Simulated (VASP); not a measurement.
# Cs3K (P6_3/mmc) in VASP: single point with PBEsol

Aim: the single point of Cs3K with PBEsol.

All numbers are computed with VASP 6.6.1; they aren't measurements. Logs are shortened: lines on timing, memory, paths and dates and some standing lists are left out, and cuts for length are marked.

## (1) The cell of the first run

The structure is hexagonal, space group P6_3/mmc (No. 194). Conventional cell: a = 10.424 Å, b = 10.424 Å, c = 8.349 Å, α = 90.00°, β = 90.00°, γ = 120.00°.

## (2) Single point, PBEsol

Contents of INCAR:

```
SYSTEM = Cs3K
  PREC = Accurate
  ENCUT = 520
  EDIFF = 1E-7
  ISMEAR = -1
  SIGMA = 0.05
  LREAL = .False.
  LASPH = .True.
  NELM = 100
  ALGO = Normal
  ISIF = 2
  LWAVE = .False.
  LCHARG = .False.
  GGA = PS
  NBANDS = 46
```

Contents of KPOINTS:

```
regular mesh
0
Gamma
  4 4 5
  0 0 0
```

Contents of POSCAR:

```
Cs3K
1.0
   10.4241143978      0.0000000000      0.0000000000
   -5.2120571989      9.0275478805      0.0000000000
    0.0000000000      0.0000000000      8.3492628944
K Cs
2 6
Direct
    0.3333333333      0.6666666667      0.7500000000
    0.6666666667      0.3333333333      0.2500000000
    0.1705914243      0.3411828487      0.2500000000
    0.1705914243      0.8294085757      0.2500000000
    0.6588171513      0.8294085757      0.2500000000
    0.8294085757      0.6588171513      0.7500000000
    0.8294085757      0.1705914243      0.7500000000
    0.3411828487      0.1705914243      0.7500000000
```

Potentials or basis: VASP PAW PBE potentials, release 64 (K_sv, Cs_sv).

The run is started by

```bash
cat potpaw_PBE.64/K_sv/POTCAR potpaw_PBE.64/Cs_sv/POTCAR > POTCAR
mpirun -np 1 vasp_std > vasp.out
```

OUTCAR:

```text
SYSTEM = Cs3K
   PREC = Accurate
   ENCUT = 520
   EDIFF = 1E-7
   ISMEAR = -1
   LREAL = .False.
   LASPH = .True.
   NELM = 100
   ISIF = 2
   GGA = PS

 ion  position               nearest neighbor table
   1  0.333  0.667  0.750-
   2  0.667  0.333  0.250-
   3  0.171  0.341  0.250-
   4  0.171  0.829  0.250-
   5  0.659  0.829  0.250-
   6  0.829  0.659  0.750-
   7  0.829  0.171  0.750-
   8  0.341  0.171  0.750-

  LATTYP: Found a hexagonal cell.
 ALAT       =    10.4241143978
 C/A-ratio  =     0.8009565682

  Lattice vectors:

 A1 = (  10.4241143978,   0.0000000000,   0.0000000000)
 A2 = (  -5.2120571989,   9.0275478805,   0.0000000000)
 A3 = (   0.0000000000,   0.0000000000,   8.3492628944)

Analysis of symmetry for initial positions (statically):
=====================================================================
 Subroutine PRICEL returns:
 Original cell was already a primitive cell.

 Routine SETGRP: Setting up the symmetry group for a
 hexagonal supercell.

 Subroutine GETGRP returns: Found 24 space group operations
 (whereof 12 operations were pure point group operations)
 out of a pool of 24 trial point group operations.

The static configuration has the point symmetry D_3d.
 The point group associated with its full space group is D_6h.

Analysis of symmetry for dynamics (positions and initial velocities):
=====================================================================
 Subroutine PRICEL returns:
 Original cell was already a primitive cell.

 Routine SETGRP: Setting up the symmetry group for a
 hexagonal supercell.

 Subroutine GETGRP returns: Found 24 space group operations
 (whereof 12 operations were pure point group operations)
 out of a pool of 24 trial point group operations.

The dynamic configuration has the point symmetry D_3d.
 The point group associated with its full space group is D_6h.

 Subroutine INISYM returns: Found 24 space group operations
 (whereof 12 operations are pure point group operations),
 and found     1 'primitive' translations

----------------------------------------------------------------------------------------

                                     Primitive cell

  volume of cell :     785.7006

  direct lattice vectors                    reciprocal lattice vectors
    10.424114398  0.000000000  0.000000000     0.095931411  0.055386026  0.000000000
    -5.212057199  9.027547881  0.000000000     0.000000000  0.110772052  0.000000000
     0.000000000  0.000000000  8.349262894     0.000000000  0.000000000  0.119771052

  length of vectors
    10.424114398 10.424114398  8.349262894     0.110772052  0.110772052  0.119771052

  position of ions in fractional coordinates (direct lattice)
     0.333333333  0.666666667  0.750000000
     0.666666667  0.333333333  0.250000000
     0.170591424  0.341182849  0.250000000
     0.170591424  0.829408576  0.250000000
     0.658817151  0.829408576  0.250000000
     0.829408576  0.658817151  0.750000000
     0.829408576  0.170591424  0.750000000
     0.341182849  0.170591424  0.750000000

  ion indices of the primitive-cell ions
   primitive index   ion index
                 1           1
                 2           2
                 3           3
                 4           4
                 5           5
                 6           6
                 7           7
                 8           8

----------------------------------------------------------------------------------------

 KPOINTS: regular mesh

Automatic generation of k-mesh.
 Grid dimensions read from file:
 generate k-points for:    4    4    5

 Generating k-lattice:

  Cartesian coordinates                     Fractional coordinates (reciprocal lattice)
     0.023982853  0.013846506  0.000000000     0.250000000  0.000000000  0.000000000
     0.000000000  0.027693013  0.000000000     0.000000000  0.250000000  0.000000000
     0.000000000  0.000000000  0.023954210     0.000000000  0.000000000  0.200000000

  Length of vectors
     0.027693013  0.027693013  0.023954210

  Shift w.r.t. Gamma in fractional coordinates (k-lattice)
     0.000000000  0.000000000  0.000000000

 Subroutine IBZKPT returns following result:
 ===========================================

 Found     12 irreducible k-points:

 Following reciprocal coordinates:
            Coordinates               Weight
  0.000000  0.000000  0.000000      1.000000
  0.250000  0.000000  0.000000      6.000000
  0.500000  0.000000  0.000000      3.000000
  0.250000  0.250000  0.000000      6.000000
  0.000000  0.000000  0.200000      2.000000
  0.250000  0.000000  0.200000     12.000000
  0.500000  0.000000  0.200000      6.000000
  0.250000  0.250000  0.200000     12.000000
  0.000000  0.000000  0.400000      2.000000
  0.250000  0.000000  0.400000     12.000000
  0.500000  0.000000  0.400000      6.000000
  0.250000  0.250000  0.400000     12.000000
   k-points           NKPTS =     12   k-points in BZ     NKDIM =     12   number of bands    NBANDS=     46
   number of dos      NEDOS =    301   number of ions     NIONS =      8
   total plane-waves  NPLWV = 409600
   dimension x,y,z NGX =    80 NGY =   80 NGZ =   64
   dimension x,y,z NGXF=   160 NGYF=  160 NGZF=  128
   ions per type =               2   6
   NGX,Y,Z   is equivalent  to a cutoff of  12.76, 12.76, 12.74 a.u.
   NGXF,Y,Z  is equivalent  to a cutoff of  25.52, 25.52, 25.49 a.u.
 SYSTEM =  Cs3K
   PREC   = accura    normal or accurate (medium, high low for compatibility)
   ISTART =      0    job   : 0-new  1-cont  2-samecut
   ICHARG =      2    charge: 1-file 2-atom 10-const
   ISPIN  =      1    spin polarized calculation?
   LNONCOLLINEAR =      F non collinear calculations
   LSORBIT =      F    spin-orbit coupling
   LASPH  =      T    aspherical Exc in radial PAW
   ENCUT  =  520.0 eV  38.22 Ry    6.18 a.u.  19.38 19.38 15.52*2*pi/ulx,y,z
   NELM   =    100;   NELMIN=  2; NELMDL= -5     # of ELM steps
   EDIFF  = 0.1E-06   stopping-criterion for ELM
   LREAL  =      F    real-space projection
   EDIFFG = 0.1E-05   stopping-criterion for IOM
   NSW    =      0    number of steps for IOM
   IBRION =     -1    ionic relax: 0-MD 1-quasi-New 2-CG
   NFREE  =      0    steps in history (QN), initial steepest desc. (CG)
   ISIF   =      2    stress and relaxation
   ISYM   =      2    0-nonsym 1-usesym 2-fastsym
   POTIM  = 0.5000    time-step for ionic-motion
   TEBEG  =    0.0;   TEEND  =   0.0 temperature during run
   PSTRESS=    0.0 pullay stress
   NELECT =      72.0000    total number of electrons
   NUPDOWN=      -1.0000    fix difference up-down
   EMIN   =  10.00;   EMAX   =-10.00  energy-range for DOS
   EFERMI =   0.00;   METHOD = LEGACY
   ISMEAR =    -1;   SIGMA  =   0.05  broadening in eV -4-tet -1-fermi 0-gaus
   EFERMI_NEDOS =   21; number of points for ismear=-14 and -15
   IALGO  =     38    algorithm
   IMIX   =      4    mixing-type and parameters
     AMIX     =   0.40;   BMIX     =  1.00
     AMIX_MAG =   1.60;   BMIX_MAG =  1.00
  volume/ion in A,a.u.               =      98.21       662.77
  Fermi-wavevector in a.u.,A,eV,Ry     =   0.738074  1.394758  7.411820  0.544753
  Thomas-Fermi vector in A             =   1.831909
   LORBIT       =      0    0 simple, 1 ext, 2 COOP (PROOUT), +10 PAW based schemes
   GGA     = PS    functional components
   LHFCALC =     F    Hartree Fock is set to
   AEXX    =    0.0000 exact exchange contribution
   IVDW    =     0    specifies the selected vdW correction
   LEPSILON=     F    determine dielectric tensor
   LRPA    =     F    only Hartree local field effects (RPA)
 non-spin polarized calculation
  energy-cutoff  :      520.00
  volume of cell :      785.70
 maximum number of plane-waves:     21223
 NGX is ok and might be reduce to    80
   NGX = 39   NGY = 39   NGZ = 31

 number of electron      71.9999996 magnetization

 Free energy of the ion-electron system (eV)
  ---------------------------------------------------
  ext. energy  EPLUGINS =         0.00000000
  ---------------------------------------------------
  free energy    TOTEN  =        -7.92711545 eV

  energy without entropy =       -7.84771596  energy(sigma->0) =       -7.88741571

 E-fermi :   0.4063     XC(G=0):  -5.6855

 val. band max:        0.3722114999   @ k =   0.2500   0.0000   0.4000
 cond. band min:       0.4065527724   @ k =   0.2500   0.2500   0.4000
 fundamental gap:      0.0343412725
 Fermi energy:         0.4062907011

 k-point     1 :       0.0000    0.0000    0.0000
  band No.  band energies     occupation
      1     -31.5934      2.00000
      2     -31.5934      2.00000
      3     -23.3666      2.00000
      4     -23.3583      2.00000
      5     -23.3583      2.00000
      6     -23.3583      2.00000
[... 38 lines left out ...]
     45       1.4863      0.00000
     46       1.4863      0.00000

 k-point     2 :       0.2500    0.0000    0.0000
  band No.  band energies     occupation
      1     -31.5934      2.00000
      2     -31.5934      2.00000
      3     -23.3655      2.00000
      4     -23.3597      2.00000
      5     -23.3583      2.00000
      6     -23.3579      2.00000
[... 38 lines left out ...]
     45       1.4803      0.00000
     46       1.5118      0.00000

 k-point     3 :       0.5000    0.0000    0.0000
  band No.  band energies     occupation
      1     -31.5934      2.00000
      2     -31.5934      2.00000
      3     -23.3633      2.00000
      4     -23.3622      2.00000
      5     -23.3584      2.00000
      6     -23.3575      2.00000
[... 38 lines left out ...]
     45       1.5579      0.00000
     46       1.5826      0.00000

 k-point     4 :       0.2500    0.2500    0.0000
  band No.  band energies     occupation
      1     -31.5934      2.00000
      2     -31.5934      2.00000
      3     -23.3637      2.00000
      4     -23.3608      2.00000
      5     -23.3602      2.00000
      6     -23.3564      2.00000
[... 38 lines left out ...]
     45       1.5707      0.00000
     46       1.6878      0.00000

 k-point     5 :       0.0000    0.0000    0.2000
  band No.  band energies     occupation
      1     -31.5934      2.00000
      2     -31.5934      2.00000
      3     -23.3658      2.00000
      4     -23.3591      2.00000
      5     -23.3579      2.00000
      6     -23.3579      2.00000
[... 38 lines left out ...]
     45       1.5123      0.00000
     46       1.6021      0.00000

 k-point     6 :       0.2500    0.0000    0.2000
  band No.  band energies     occupation
      1     -31.5934      2.00000
      2     -31.5934      2.00000
      3     -23.3648      2.00000
      4     -23.3595      2.00000
      5     -23.3583      2.00000
      6     -23.3580      2.00000
[... 38 lines left out ...]
     45       1.6191      0.00000
     46       1.6232      0.00000

 k-point     7 :       0.5000    0.0000    0.2000
  band No.  band energies     occupation
      1     -31.5934      2.00000
      2     -31.5934      2.00000
      3     -23.3626      2.00000
      4     -23.3618      2.00000
      5     -23.3580      2.00000
      6     -23.3578      2.00000
[... 38 lines left out ...]
     45       1.6351      0.00000
     46       1.6765      0.00000

 k-point     8 :       0.2500    0.2500    0.2000
  band No.  band energies     occupation
      1     -31.5934      2.00000
      2     -31.5934      2.00000
      3     -23.3630      2.00000
      4     -23.3603      2.00000
      5     -23.3601      2.00000
      6     -23.3566      2.00000
[... 38 lines left out ...]
     45       1.6715      0.00000
     46       1.7876      0.00000

 k-point     9 :       0.0000    0.0000    0.4000
  band No.  band energies     occupation
      1     -31.5934      2.00000
      2     -31.5934      2.00000
      3     -23.3637      2.00000
      4     -23.3612      2.00000
      5     -23.3569      2.00000
      6     -23.3569      2.00000
[... 38 lines left out ...]
     45       1.4493      0.00000
     46       1.4914      0.00000

 k-point    10 :       0.2500    0.0000    0.4000
  band No.  band energies     occupation
      1     -31.5934      2.00000
      2     -31.5934      2.00000
      3     -23.3629      2.00000
      4     -23.3607      2.00000
      5     -23.3577      2.00000
      6     -23.3569      2.00000
[... 38 lines left out ...]
     45       1.6431      0.00000
     46       1.6979      0.00000

 k-point    11 :       0.5000    0.0000    0.4000
  band No.  band energies     occupation
      1     -31.5934      2.00000
      2     -31.5934      2.00000
      3     -23.3610      2.00000
      4     -23.3610      2.00000
      5     -23.3583      2.00000
      6     -23.3571      2.00000
[... 38 lines left out ...]
     45       1.8948      0.00000
     46       1.9148      0.00000

 k-point    12 :       0.2500    0.2500    0.4000
  band No.  band energies     occupation
      1     -31.5934      2.00000
      2     -31.5934      2.00000
      3     -23.3615      2.00000
      4     -23.3602      2.00000
      5     -23.3589      2.00000
      6     -23.3571      2.00000
[... 38 lines left out ...]
     45       1.8309      0.00000
     46       1.8690      0.00000

------------------------ aborting loop because EDIFF is reached ----------------------------------------

  FORCE on cell =-STRESS in cart. coord.  units (eV):
  Direction    XX          YY          ZZ          XY          YZ          ZX
  --------------------------------------------------------------------------------------
  -------------------------------------------------------------------------------------
  Total       -0.0506688     -0.0506688     -0.0775624      0.0000000      0.0000000      0.0000000
  in kB       -0.1033224     -0.1033224     -0.1581630      0.0000000      0.0000000      0.0000000
  external PRESSURE =      -0.1216026 kB  Pullay stress =       0.0000000 kB

 VOLUME and BASIS-vectors are now :
 -----------------------------------------------------------------------------
  energy-cutoff  :      520.00
  volume of cell :      785.70
      direct lattice vectors                 reciprocal lattice vectors
    10.424114398  0.000000000  0.000000000     0.095931411  0.055386026  0.000000000
    -5.212057199  9.027547881  0.000000000     0.000000000  0.110772052  0.000000000
     0.000000000  0.000000000  8.349262894     0.000000000  0.000000000  0.119771052

 POSITION                                       TOTAL-FORCE (eV/Angst)
 -----------------------------------------------------------------------------------
     -0.00000      6.01837      6.26195        -0.000000     -0.000000     -0.000000
      5.21206      3.00918      2.08732         0.000000     -0.000000     -0.000000
     -0.00000      3.08004      2.08732        -0.000000      0.000223     -0.000000
     -2.54466      7.48753      2.08732         0.000193     -0.000112      0.000000
      2.54466      7.48753      2.08732        -0.000193     -0.000112      0.000000
      5.21206      5.94750      6.26195         0.000000     -0.000223      0.000000
      7.75672      1.54002      6.26195        -0.000193      0.000112     -0.000000
      2.66740      1.54002      6.26195         0.000193      0.000112     -0.000000
 -----------------------------------------------------------------------------------
    total drift:                               -0.000000      0.000000     -0.000000

  FREE ENERGIE OF THE ION-ELECTRON SYSTEM (eV)
  ---------------------------------------------------
  free  energy   TOTEN  =        -7.9271154526 eV

  energy  without entropy=       -7.8477159599  energy(sigma->0) =       -7.88741571
```

Wall time 8.9 min (1 thread of Intel Xeon Platinum 8375C at 2.90GHz (Ice Lake), shared host); peak memory 0.97 GiB.

Results:

```yaml
Free_energy: -7.9271 eV
Pressure: 0.0 GPa
Band_gap_on_the_k_mesh: zero (bands 36 and 37 overlap by 0.38 eV)
```

Levels at points of the mesh, in eV from the Fermi level:
| k point | band 33 | band 34 | band 35 | band 36 | band 37 | band 38 | band 39 | band 40 |
| --- | --- | --- | --- | --- | --- | --- | --- | --- |
| (0.00, 0.00, 0.00) | -1.82 | -0.24 | 0.07 | 0.07 | 0.15 | 0.29 | 0.37 | 0.37 |
| (0.50, 0.00, 0.00) | -1.24 | -1.21 | -0.24 | -0.22 | 0.57 | 0.64 | 0.75 | 0.81 |

Caveat: the PAW data sets were made with another functional, which shifts forces and pressure a little; spin-orbit coupling is left out, which moves the levels of the heavy elements.

The gap in the log of VASP goes by the Fermi energy; the results here count the filled bands.